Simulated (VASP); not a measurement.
# TaW in VASP: work function with PBE

Aim: the work function of TaW with PBE.

All numbers are computed with VASP 6.6.1; they aren't measurements. Logs are shortened: lines on timing, memory, paths and dates and some standing lists are left out, and cuts for length are marked.

### Step 1. The undisturbed slab

The cell holds a slab with vacuum, 6 atoms: a = 2.816 Å, b = 2.816 Å, c = 26.303 Å, α = 90.00°, β = 90.00°, γ = 110.04°.

### Step 2. Work function, PBE (the (0 0 1) slab of TaW, cut from the database cell, not relaxed)

Contents of INCAR:

```
SYSTEM = TaW
ALGO = Normal
DIPOL = 0.5 0.5 0.500
EDIFF = 1E-6
ENCUT = 520
GGA = PE
IDIPOL = 3
ISIF = 2
ISMEAR = 0
LASPH = .True.
LCHARG = .True.
LDIPOL = .True.
LELF = .True.
LREAL = .False.
LVACPOTAV = .True.
LVHAR = .True.
LWAVE = .False.
NELM = 100
PREC = Accurate
SIGMA = 0.05
```

Contents of KPOINTS:

```
k-points
0
Gamma
  10 10 1
  0 0 0
```

Contents of POSCAR:

```
TaW
1.0
    2.8156310853      0.0000000000      0.0000000000
   -0.9649541523      2.6451166123      0.0000000000
    0.0000000000      0.0000000000     26.3034960250
W Ta
3 3
Direct
    0.5000000000      0.5000000000      0.2851332003
    0.5000000000      0.5000000000      0.4570266401
    0.5000000000      0.5000000000      0.6289200798
    0.0000000000      0.0000000000      0.3710799202
    0.0000000000      0.0000000000      0.5429733599
    0.0000000000      0.0000000000      0.7148667997
```

Potentials or basis: VASP PAW PBE potentials, release 64 (W_sv, Ta_pv).

On the command line:

```
> cat potpaw_PBE.64/W_sv/POTCAR potpaw_PBE.64/Ta_pv/POTCAR > POTCAR
> mpirun -np 1 vasp_std > vasp.out
```

OUTCAR:

```text
SYSTEM = TaW
   EDIFF = 1E-6
   ENCUT = 520
   GGA = PE
   ISIF = 2
   ISMEAR = 0
   LASPH = .True.
   LREAL = .False.
   NELM = 100
   PREC = Accurate

 ion  position               nearest neighbor table
   1  0.500  0.500  0.285-   4 2.78   4 2.78   4 3.23   4 3.23
   2  0.500  0.500  0.457-   5 2.78   5 2.78   4 2.78   4 2.78   5 3.23   5 3.23   4 3.23   4 3.23

   3  0.500  0.500  0.629-   5 2.78   5 2.78   6 2.78   6 2.78   5 3.23   5 3.23   6 3.23   6 3.23

   4  0.000  0.000  0.371-   2 2.78   2 2.78   1 2.78   1 2.78   2 3.23   2 3.23   1 3.23   1 3.23

   5  0.000  0.000  0.543-   2 2.78   2 2.78   3 2.78   3 2.78   2 3.23   2 3.23   3 3.23   3 3.23

   6  0.000  0.000  0.715-   3 2.78   3 2.78   3 3.23   3 3.23

  LATTYP: Found a base centered orthorhombic cell.
 ALAT       =     3.2282575800
 B/A-ratio  =     1.4292697797
 C/A-ratio  =     8.1478925931

  Lattice vectors:

 A1 = (   2.8156310853,   0.0000000000,   0.0000000000)
 A2 = (  -0.9649541523,   2.6451166123,   0.0000000000)
 A3 = (   0.0000000000,   0.0000000000,  26.3034960250)

Analysis of symmetry for initial positions (statically):
=====================================================================
 Subroutine PRICEL returns:
 Original cell was already a primitive cell.

 Routine SETGRP: Setting up the symmetry group for a
 base centered orthorhombic supercell.

 Subroutine GETGRP returns: Found  4 space group operations
 (whereof  4 operations were pure point group operations)
 out of a pool of  8 trial point group operations.

The static configuration has the point symmetry C_2v.

Analysis of symmetry for dynamics (positions and initial velocities):
=====================================================================
 Subroutine PRICEL returns:
 Original cell was already a primitive cell.

 Routine SETGRP: Setting up the symmetry group for a
 base centered orthorhombic supercell.

 Subroutine GETGRP returns: Found  4 space group operations
 (whereof  4 operations were pure point group operations)
 out of a pool of  8 trial point group operations.

The dynamic configuration has the point symmetry C_2v.

 Subroutine INISYM returns: Found  4 space group operations
 (whereof  4 operations are pure point group operations),
 and found     1 'primitive' translations

----------------------------------------------------------------------------------------

                                     Primitive cell

  volume of cell :     195.8998

  direct lattice vectors                    reciprocal lattice vectors
     2.815631085  0.000000000  0.000000000     0.355160165  0.129564524  0.000000000
    -0.964954152  2.645116612  0.000000000     0.000000000  0.378055166  0.000000000
     0.000000000  0.000000000 26.303496025     0.000000000  0.000000000  0.038017760

  length of vectors
     2.815631085  2.815631085 26.303496025     0.378055166  0.378055166  0.038017760

  position of ions in fractional coordinates (direct lattice)
     0.500000000  0.500000000  0.285133200
     0.500000000  0.500000000  0.457026640
     0.500000000  0.500000000  0.628920080
     0.000000000  0.000000000  0.371079920
     0.000000000  0.000000000  0.542973360
     0.000000000  0.000000000  0.714866800

  ion indices of the primitive-cell ions
   primitive index   ion index
                 1           1
                 2           2
                 3           3
                 4           4
                 5           5
                 6           6

----------------------------------------------------------------------------------------

 KPOINTS: k-points

Automatic generation of k-mesh.
 Grid dimensions read from file:
 generate k-points for:   10   10    1

 Generating k-lattice:

  Cartesian coordinates                     Fractional coordinates (reciprocal lattice)
     0.035516016  0.012956452  0.000000000     0.100000000  0.000000000  0.000000000
     0.000000000  0.037805517  0.000000000     0.000000000  0.100000000  0.000000000
     0.000000000  0.000000000  0.038017760     0.000000000  0.000000000  1.000000000

  Length of vectors
     0.037805517  0.037805517  0.038017760

  Shift w.r.t. Gamma in fractional coordinates (k-lattice)
     0.000000000  0.000000000  0.000000000

 Subroutine IBZKPT returns following result:
 ===========================================

 Found     31 irreducible k-points:

 Following reciprocal coordinates:
            Coordinates               Weight
  0.000000  0.000000  0.000000      1.000000
  0.100000 -0.000000  0.000000      4.000000
  0.200000 -0.000000  0.000000      4.000000
  0.300000  0.000000  0.000000      4.000000
  0.400000  0.000000  0.000000      4.000000
  0.500000  0.000000  0.000000      2.000000
[... 16 lines left out ...]
  0.300000  0.300000  0.000000      2.000000
  0.400000  0.300000  0.000000      4.000000
 [... further k-points ...]
   k-points           NKPTS =     31   k-points in BZ     NKDIM =     31   number of bands    NBANDS=     45
   number of dos      NEDOS =    301   number of ions     NIONS =      6
   total plane-waves  NPLWV = 112896
   dimension x,y,z NGX =    24 NGY =   24 NGZ =  196
   dimension x,y,z NGXF=    48 NGYF=   48 NGZF=  392
   ions per type =               3   3
   NGX,Y,Z   is equivalent  to a cutoff of  14.17, 14.17, 12.39 a.u.
   NGXF,Y,Z  is equivalent  to a cutoff of  28.34, 28.34, 24.78 a.u.
 SYSTEM =  TaW
   PREC   = accura    normal or accurate (medium, high low for compatibility)
   ISTART =      0    job   : 0-new  1-cont  2-samecut
   ICHARG =      2    charge: 1-file 2-atom 10-const
   ISPIN  =      1    spin polarized calculation?
   LNONCOLLINEAR =      F non collinear calculations
   LSORBIT =      F    spin-orbit coupling
   LASPH  =      T    aspherical Exc in radial PAW
   ENCUT  =  520.0 eV  38.22 Ry    6.18 a.u.   5.24  5.24 48.91*2*pi/ulx,y,z
   NELM   =    100;   NELMIN=  2; NELMDL= -5     # of ELM steps
   EDIFF  = 0.1E-05   stopping-criterion for ELM
   LREAL  =      F    real-space projection
   EDIFFG = 0.1E-04   stopping-criterion for IOM
   NSW    =      0    number of steps for IOM
   IBRION =     -1    ionic relax: 0-MD 1-quasi-New 2-CG
   NFREE  =      0    steps in history (QN), initial steepest desc. (CG)
   ISIF   =      2    stress and relaxation
   ISYM   =      2    0-nonsym 1-usesym 2-fastsym
   POTIM  = 0.5000    time-step for ionic-motion
   TEBEG  =    0.0;   TEEND  =   0.0 temperature during run
   PSTRESS=    0.0 pullay stress
   NELECT =      75.0000    total number of electrons
   NUPDOWN=      -1.0000    fix difference up-down
   EMIN   =  10.00;   EMAX   =-10.00  energy-range for DOS
   EFERMI =   0.00;   METHOD = LEGACY
   ISMEAR =     0;   SIGMA  =   0.05  broadening in eV -4-tet -1-fermi 0-gaus
   EFERMI_NEDOS =   21; number of points for ismear=-14 and -15
   IALGO  =     38    algorithm
   IMIX   =      4    mixing-type and parameters
     AMIX     =   0.40;   BMIX     =  1.00
     AMIX_MAG =   1.60;   BMIX_MAG =  1.00
  volume/ion in A,a.u.               =      32.65       220.33
  Fermi-wavevector in a.u.,A,eV,Ry     =   1.188732  2.246377 19.226167  1.413083
  Thomas-Fermi vector in A             =   2.324855
   LORBIT       =      0    0 simple, 1 ext, 2 COOP (PROOUT), +10 PAW based schemes
   GGA     = PE    functional components
   LHFCALC =     F    Hartree Fock is set to
   AEXX    =    0.0000 exact exchange contribution
   IVDW    =     0    specifies the selected vdW correction
   LEPSILON=     F    determine dielectric tensor
   LRPA    =     F    only Hartree local field effects (RPA)
 non-spin polarized calculation
 Gauss-broadening in eV      SIGMA  =   0.05
  energy-cutoff  :      520.00
  volume of cell :      195.90
 maximum number of plane-waves:      5315
 NGX is ok and might be reduce to    24
   NGX = 11   NGY = 11   NGZ = 97

 dipolmoment           0.000000      0.000000      0.000021 electrons x Angstroem

 number of electron      75.0000005 magnetization

 dipolmoment           0.000000      0.000000     -0.003060 electrons x Angstroem

 Free energy of the ion-electron system (eV)
  ---------------------------------------------------
  ext. energy  EPLUGINS =         0.00000000
  ---------------------------------------------------
  free energy    TOTEN  =       -71.99024589 eV

  energy without entropy =      -71.98149567  energy(sigma->0) =      -71.98587078

 E-fermi :   1.9758     XC(G=0):  -7.6029

 val. band max:        1.9750498012   @ k =  -0.2000   0.2000   0.0000
 cond. band min:       1.9761125502   @ k =   0.3000   0.2000   0.0000
 fundamental gap:      0.0010627490
 Fermi energy:         1.9757546611

 k-point     1 :       0.0000    0.0000    0.0000
  band No.  band energies     occupation
      1     -71.7781      2.00000
      2     -71.5416      2.00000
      3     -71.4353      2.00000
      4     -36.1159      2.00000
      5     -35.8268      2.00000
      6     -35.7242      2.00000
[... 37 lines left out ...]
     44       4.0414      0.00000
     45       4.2718      0.00000

 k-point     2 :       0.1000   -0.0000    0.0000
  band No.  band energies     occupation
      1     -71.7737      2.00000
      2     -71.5370      2.00000
      3     -71.4307      2.00000
      4     -36.1067      2.00000
      5     -35.8153      2.00000
      6     -35.7155      2.00000
[... 37 lines left out ...]
     44       3.9857      0.00000
     45       4.3275      0.00000

 k-point     3 :       0.2000   -0.0000    0.0000
  band No.  band energies     occupation
      1     -71.7619      2.00000
      2     -71.5250      2.00000
      3     -71.4187      2.00000
      4     -36.0828      2.00000
      5     -35.8073      2.00000
      6     -35.7860      2.00000
[... 997 lines left out ...]
     44       5.1454      0.00000
     45       5.3402      0.00000

 k-point    24 :       0.4000    0.3000    0.0000
  band No.  band energies     occupation
      1     -71.7106      2.00000
      2     -71.4726      2.00000
      3     -71.3663      2.00000
      4     -36.1334      2.00000
      5     -36.0167      2.00000
      6     -35.9846      2.00000
[... 37 lines left out ...]
     44       5.2811      0.00000
     45       5.4260      0.00000

 [... further k-points ...]

------------------------ aborting loop because EDIFF is reached ----------------------------------------

  FORCE on cell =-STRESS in cart. coord.  units (eV):
  Direction    XX          YY          ZZ          XY          YZ          ZX
  --------------------------------------------------------------------------------------
  -------------------------------------------------------------------------------------
  Total       -3.3744870     -3.5923494     -0.2547522     -0.2986005      0.0000000      0.0000000
  in kB      -27.5984247    -29.3802244     -2.0835047     -2.4421202      0.0000000      0.0000000
  external PRESSURE =     -19.6873846 kB  Pullay stress =       0.0000000 kB

 VOLUME and BASIS-vectors are now :
 -----------------------------------------------------------------------------
  energy-cutoff  :      520.00
  volume of cell :      195.90
      direct lattice vectors                 reciprocal lattice vectors
     2.815631085  0.000000000  0.000000000     0.355160165  0.129564524  0.000000000
    -0.964954152  2.645116612  0.000000000     0.000000000  0.378055166  0.000000000
     0.000000000  0.000000000 26.303496025     0.000000000  0.000000000  0.038017760

 POSITION                                       TOTAL-FORCE (eV/Angst)
 -----------------------------------------------------------------------------------
      0.92534      1.32256      7.50000         0.000000      0.000000      0.391541
      0.92534      1.32256     12.02140         0.000000      0.000000      0.143292
      0.92534      1.32256     16.54280         0.000000      0.000000      0.450163
      0.00000      0.00000      9.76070         0.000000      0.000000     -0.619734
      0.00000      0.00000     14.28210         0.000000      0.000000     -0.134843
      0.00000      0.00000     18.80350         0.000000      0.000000     -0.230419
 -----------------------------------------------------------------------------------
    total drift:                                0.000000      0.000000      0.000461

  FREE ENERGIE OF THE ION-ELECTRON SYSTEM (eV)
  ---------------------------------------------------
  free  energy   TOTEN  =       -71.9902458946 eV

  energy  without entropy=      -71.9814956731  energy(sigma->0) =      -71.98587078

 vacuum level on the upper side and lower side of the slab         6.716         6.791
```

It took 6 min on 1 thread of Intel Xeon 6975P-C (Granite Rapids), shared host; peak memory 0.44 GiB.

What came out:

| Quantity | Value |
| --- | --- |
| Free energy | -71.9902 eV |
| Largest force | 0.620 eV/Å |
| Band gap on the k mesh | none (metal or under the smearing width) |
| Work function of the upper face | 4.74 eV |
| Work function of the lower face | 4.82 eV |

Forces on the atoms (eV/Å):
```
W    0.000  0.000  0.392
W    0.000  0.000  0.143
W    0.000  0.000  0.450
Ta   0.000  0.000 -0.620
Ta   0.000  0.000 -0.135
Ta   0.000  0.000 -0.230
```
